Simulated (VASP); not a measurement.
# AlPd (Fm-3m) in VASP: a series of runs

Runs on AlPd. Level: PBE. Tasks: single point, relaxation of cell and atoms.

All numbers are computed with VASP 6.6.1; they aren't measurements. Logs are shortened: lines on timing, memory, paths and dates and some standing lists are left out, and cuts for length are marked.

## Step 1: The cell of the first run

It takes space group Fm-3m (No. 225, cubic). Conventional cell: a = 5.129 Å, b = 5.129 Å, c = 5.129 Å, α = 90.00°, β = 90.00°, γ = 90.00°. Within 3.4 Å of Al (site symmetry m-3m) lie 6 Pd at 2.56 Å. Within 3.4 Å of Pd (site symmetry m-3m) lie 6 Al at 2.56 Å.

The cell was generated, and may not be a known phase.

## Step 2: Single point, PBE, collinear spin

INCAR

```
SYSTEM = AlPd
PREC     = Accurate       ! precision mode
ENCUT    = 500            ! plane-wave cutoff, eV
EDIFF    = 1E-6           ! SCF threshold, eV
ISMEAR   = 0              ! smearing method
SIGMA    = 0.1            ! smearing width, eV
LREAL    = .FALSE.        ! projectors in reciprocal space
LASPH    = .TRUE.         ! aspherical terms in the spheres
NELM     = 200            ! most SCF steps
ALGO     = Normal         ! electronic algorithm
ISIF     = 2              ! what is computed and relaxed
LWAVE    = .FALSE.        ! write WAVECAR
LCHARG   = .FALSE.        ! write CHGCAR
ISPIN    = 2              ! spin polarisation
MAGMOM   = 0 1            ! initial moments
LORBIT   = 11             ! projections on sites
LMAXMIX  = 4              ! l up to which the mixer works
GGA      = PE             ! functional
NBANDS   = 18             ! bands
GGA_COMPAT= .FALSE.
```

KPOINTS

```
Automatic mesh
0
G
  6 6 6
  0 0 0
```

POSCAR

```
AlPd
1.0
    0.0000000000      2.5647403402      2.5647403402
    2.5647403402      0.0000000000      2.5647403402
    2.5647403402      2.5647403402      0.0000000000
Al Pd
1 1
Direct
    0.5000000000      0.5000000000      0.5000000000
    0.0000000000      0.0000000000      0.0000000000
```

Potentials or basis: VASP PAW PBE potentials, release 64 (Al, Pd).

Command:

```bash
$ cat potpaw_PBE.64/Al/POTCAR potpaw_PBE.64/Pd/POTCAR > POTCAR
$ mpirun -np 1 vasp_std > vasp.out
```

OUTCAR:

```text
SYSTEM = AlPd
   PREC = Accurate
   ENCUT = 500
   EDIFF = 1E-6
   ISMEAR = 0
   LREAL = .FALSE.
   LASPH = .TRUE.
   NELM = 200
   ISIF = 2
   ISPIN = 2
   LORBIT = 11
   GGA = PE

 ion  position               nearest neighbor table
   1  0.500  0.500  0.500-   2 2.56   2 2.56   2 2.56   2 2.56   2 2.56   2 2.56
   2  0.000  0.000  0.000-   1 2.56   1 2.56   1 2.56   1 2.56   1 2.56   1 2.56

  LATTYP: Found a face centered cubic cell.
 ALAT       =     5.1294806804

  Lattice vectors:

 A1 = (   0.0000000000,   2.5647403402,   2.5647403402)
 A2 = (   2.5647403402,   0.0000000000,   2.5647403402)
 A3 = (   2.5647403402,   2.5647403402,   0.0000000000)

Analysis of symmetry for initial positions (statically):
=====================================================================
 Subroutine PRICEL returns:
 Original cell was already a primitive cell.

 Routine SETGRP: Setting up the symmetry group for a
 face centered cubic supercell.

 Subroutine GETGRP returns: Found 48 space group operations
 (whereof 48 operations were pure point group operations)
 out of a pool of 48 trial point group operations.

The static configuration has the point symmetry O_h .

Analysis of symmetry for dynamics (positions and initial velocities):
=====================================================================
 Subroutine PRICEL returns:
 Original cell was already a primitive cell.

 Routine SETGRP: Setting up the symmetry group for a
 face centered cubic supercell.

 Subroutine GETGRP returns: Found 48 space group operations
 (whereof 48 operations were pure point group operations)
 out of a pool of 48 trial point group operations.

The dynamic configuration has the point symmetry O_h .

Analysis of structural, dynamic, and magnetic symmetry:
=====================================================================
 Subroutine PRICEL returns:
 Original cell was already a primitive cell.

 Routine SETGRP: Setting up the symmetry group for a
 face centered cubic supercell.

 Subroutine GETGRP returns: Found 48 space group operations
 (whereof 48 operations were pure point group operations)
 out of a pool of 48 trial point group operations.

The overall configuration has the point symmetry O_h .

 Subroutine INISYM returns: Found 48 space group operations
 (whereof 48 operations are pure point group operations),
 and found     1 'primitive' translations

----------------------------------------------------------------------------------------

                                     Primitive cell

  volume of cell :      33.7412

  direct lattice vectors                    reciprocal lattice vectors
     0.000000000  2.564740340  2.564740340    -0.194951509  0.194951509  0.194951509
     2.564740340  0.000000000  2.564740340     0.194951509 -0.194951509  0.194951509
     2.564740340  2.564740340  0.000000000     0.194951509  0.194951509 -0.194951509

  length of vectors
     3.627090573  3.627090573  3.627090573     0.337665919  0.337665919  0.337665919

  position of ions in fractional coordinates (direct lattice)
     0.500000000  0.500000000  0.500000000
     0.000000000  0.000000000  0.000000000

  ion indices of the primitive-cell ions
   primitive index   ion index
                 1           1
                 2           2

----------------------------------------------------------------------------------------

 KPOINTS: Automatic mesh

Automatic generation of k-mesh.
 Grid dimensions read from file:
 generate k-points for:    6    6    6

 Generating k-lattice:

  Cartesian coordinates                     Fractional coordinates (reciprocal lattice)
    -0.032491918  0.032491918  0.032491918     0.166666667  0.000000000  0.000000000
     0.032491918 -0.032491918  0.032491918     0.000000000  0.166666667  0.000000000
     0.032491918  0.032491918 -0.032491918     0.000000000  0.000000000  0.166666667

  Length of vectors
     0.056277653  0.056277653  0.056277653

  Shift w.r.t. Gamma in fractional coordinates (k-lattice)
     0.000000000  0.000000000  0.000000000

 Subroutine IBZKPT returns following result:
 ===========================================

 Found     16 irreducible k-points:

 Following reciprocal coordinates:
            Coordinates               Weight
  0.000000  0.000000  0.000000      1.000000
  0.166667  0.000000  0.000000      8.000000
  0.333333  0.000000  0.000000      8.000000
  0.500000  0.000000  0.000000      4.000000
  0.166667  0.166667  0.000000      6.000000
  0.333333  0.166667  0.000000     24.000000
[... 8 lines left out ...]
 -0.333333  0.333333  0.166667     24.000000
 -0.333333  0.500000  0.166667     12.000000
   k-points           NKPTS =     16   k-points in BZ     NKDIM =     16   number of bands    NBANDS=     18
   number of dos      NEDOS =    301   number of ions     NIONS =      2
   total plane-waves  NPLWV =  21952
   dimension x,y,z NGX =    28 NGY =   28 NGZ =   28
   dimension x,y,z NGXF=    56 NGYF=   56 NGZF=   56
   ions per type =               1   1
   NGX,Y,Z   is equivalent  to a cutoff of  12.83, 12.83, 12.83 a.u.
   NGXF,Y,Z  is equivalent  to a cutoff of  25.67, 25.67, 25.67 a.u.
 SYSTEM =  AlPd
   PREC   = accura    normal or accurate (medium, high low for compatibility)
   ISTART =      0    job   : 0-new  1-cont  2-samecut
   ICHARG =      2    charge: 1-file 2-atom 10-const
   ISPIN  =      2    spin polarized calculation?
   LNONCOLLINEAR =      F non collinear calculations
   LSORBIT =      F    spin-orbit coupling
   LASPH  =      T    aspherical Exc in radial PAW
   ENCUT  =  500.0 eV  36.75 Ry    6.06 a.u.   6.61  6.61  6.61*2*pi/ulx,y,z
   NELM   =    200;   NELMIN=  2; NELMDL= -5     # of ELM steps
   EDIFF  = 0.1E-05   stopping-criterion for ELM
   LREAL  =      F    real-space projection
   EDIFFG = 0.1E-04   stopping-criterion for IOM
   NSW    =      0    number of steps for IOM
   IBRION =     -1    ionic relax: 0-MD 1-quasi-New 2-CG
   NFREE  =      0    steps in history (QN), initial steepest desc. (CG)
   ISIF   =      2    stress and relaxation
   ISYM   =      2    0-nonsym 1-usesym 2-fastsym
   POTIM  = 0.5000    time-step for ionic-motion
   TEBEG  =    0.0;   TEEND  =   0.0 temperature during run
   PSTRESS=    0.0 pullay stress
   NELECT =      13.0000    total number of electrons
   NUPDOWN=      -1.0000    fix difference up-down
   EMIN   =  10.00;   EMAX   =-10.00  energy-range for DOS
   EFERMI =   0.00;   METHOD = LEGACY
   ISMEAR =     0;   SIGMA  =   0.10  broadening in eV -4-tet -1-fermi 0-gaus
   EFERMI_NEDOS =   21; number of points for ismear=-14 and -15
   IALGO  =     38    algorithm
   IMIX   =      4    mixing-type and parameters
     AMIX     =   0.40;   BMIX     =  1.00
     AMIX_MAG =   1.60;   BMIX_MAG =  1.00
  volume/ion in A,a.u.               =      16.87       113.85
  Fermi-wavevector in a.u.,A,eV,Ry     =   1.191249  2.251134 19.307676  1.419074
  Thomas-Fermi vector in A             =   2.327315
   LORBIT       =     11    0 simple, 1 ext, 2 COOP (PROOUT), +10 PAW based schemes
   GGA     = PE    functional components
   LHFCALC =     F    Hartree Fock is set to
   AEXX    =    0.0000 exact exchange contribution
   IVDW    =     0    specifies the selected vdW correction
   LEPSILON=     F    determine dielectric tensor
   LRPA    =     F    only Hartree local field effects (RPA)
 spin polarized calculation
 Gauss-broadening in eV      SIGMA  =   0.10
  energy-cutoff  :      500.00
  volume of cell :       33.74
 maximum number of plane-waves:       881
 NGX is ok and might be reduce to    28
   NGX = 13   NGY = 13   NGZ = 13

 number of electron      13.0000003 magnetization      -0.0017284

 number of electron      13.0000003 magnetization       0.0005621

 Free energy of the ion-electron system (eV)
  ---------------------------------------------------
  ext. energy  EPLUGINS =         0.00000000
  ---------------------------------------------------
  free energy    TOTEN  =        -9.79028587 eV

  energy without entropy =       -9.78485967  energy(sigma->0) =       -9.78757277

 E-fermi :   8.1841     XC(G=0): -11.1383

 val. band max:        8.0279994072   @ k =   0.5000   0.5000   0.0000
 cond. band min:       8.2463320028   @ k =   0.5000   0.3333   0.0000
 fundamental gap:      0.2183325956
 Fermi energy:         8.1841137620

 spin component 1

 k-point     1 :       0.0000    0.0000    0.0000
  band No.  band energies     occupation
      1      -1.0157      1.00000
      2       4.5830      1.00000
      3       4.5830      1.00000
      4       4.5830      1.00000
      5       4.6177      1.00000
      6       4.6177      1.00000
[... 10 lines left out ...]
     17      22.9758      0.00000
     18      23.7244      0.00000
[... 295 lines left out ...]
 k-point    16 :      -0.3333    0.5000    0.1667
  band No.  band energies     occupation
      1       2.1345      1.00000
      2       3.8805      1.00000
      3       4.3850      1.00000
      4       4.5372      1.00000
      5       5.7336      1.00000
      6       7.0536      1.00000
[... 10 lines left out ...]
     17      28.2869      0.00000
     18      30.1548      0.00000
 Fermi energy:         8.1841137620

 spin component 2

 k-point     1 :       0.0000    0.0000    0.0000
  band No.  band energies     occupation
      1      -1.0151      1.00000
      2       4.5831      1.00000
      3       4.5831      1.00000
      4       4.5831      1.00000
      5       4.6178      1.00000
      6       4.6178      1.00000
[... 10 lines left out ...]
     17      22.9761      0.00000
     18      23.7249      0.00000
[... 295 lines left out ...]
 k-point    16 :      -0.3333    0.5000    0.1667
  band No.  band energies     occupation
      1       2.1349      1.00000
      2       3.8808      1.00000
      3       4.3854      1.00000
      4       4.5374      1.00000
      5       5.7337      1.00000
      6       7.0540      1.00000
[... 10 lines left out ...]
     17      28.2874      0.00000
     18      30.1552      0.00000

------------------------ aborting loop because EDIFF is reached ----------------------------------------

  FORCE on cell =-STRESS in cart. coord.  units (eV):
  Direction    XX          YY          ZZ          XY          YZ          ZX
  --------------------------------------------------------------------------------------
  -------------------------------------------------------------------------------------
  Total        0.0345471      0.0345471      0.0345471      0.0000000      0.0000000      0.0000000
  in kB        1.6404484      1.6404484      1.6404484      0.0000000      0.0000000      0.0000000
  external PRESSURE =       1.6404484 kB  Pullay stress =       0.0000000 kB

 VOLUME and BASIS-vectors are now :
 -----------------------------------------------------------------------------
  energy-cutoff  :      500.00
  volume of cell :       33.74
      direct lattice vectors                 reciprocal lattice vectors
     0.000000000  2.564740340  2.564740340    -0.194951509  0.194951509  0.194951509
     2.564740340  0.000000000  2.564740340     0.194951509 -0.194951509  0.194951509
     2.564740340  2.564740340  0.000000000     0.194951509  0.194951509 -0.194951509

 POSITION                                       TOTAL-FORCE (eV/Angst)
 -----------------------------------------------------------------------------------
      2.56474      2.56474      2.56474         0.000000      0.000000      0.000000
      0.00000      0.00000      0.00000         0.000000      0.000000     -0.000000
 -----------------------------------------------------------------------------------
    total drift:                               -0.000000     -0.000000      0.000000

  FREE ENERGIE OF THE ION-ELECTRON SYSTEM (eV)
  ---------------------------------------------------
  free  energy   TOTEN  =        -9.7902858712 eV

  energy  without entropy=       -9.7848596715  energy(sigma->0) =       -9.78757277

 total charge

# of ion       s       p       d       tot
------------------------------------------
    1        0.433   0.326   0.000   0.759
    2        0.569   0.393   8.658   9.619
--------------------------------------------------
tot          1.001   0.719   8.658  10.378

 magnetization (x)

# of ion       s       p       d       tot
------------------------------------------
    1        0.000   0.000   0.000   0.000
    2        0.000   0.000  -0.000   0.000
--------------------------------------------------
tot          0.000   0.000  -0.000   0.000
```

Run time: 17 s. Hardware: 1 thread of Intel Xeon Platinum 8259CL at 2.50GHz (Skylake/Cascade Lake), shared host; peak memory 0.17 GiB.

Results:

```yaml
Free_energy: -9.7903 eV
Pressure: 0.2 GPa
Net_moment: 0.00 μB per cell
Valence_electrons_inside_the_program's_atomic_spheres: Al 0.76; Pd 9.62
```

[end of part 1 of 2]
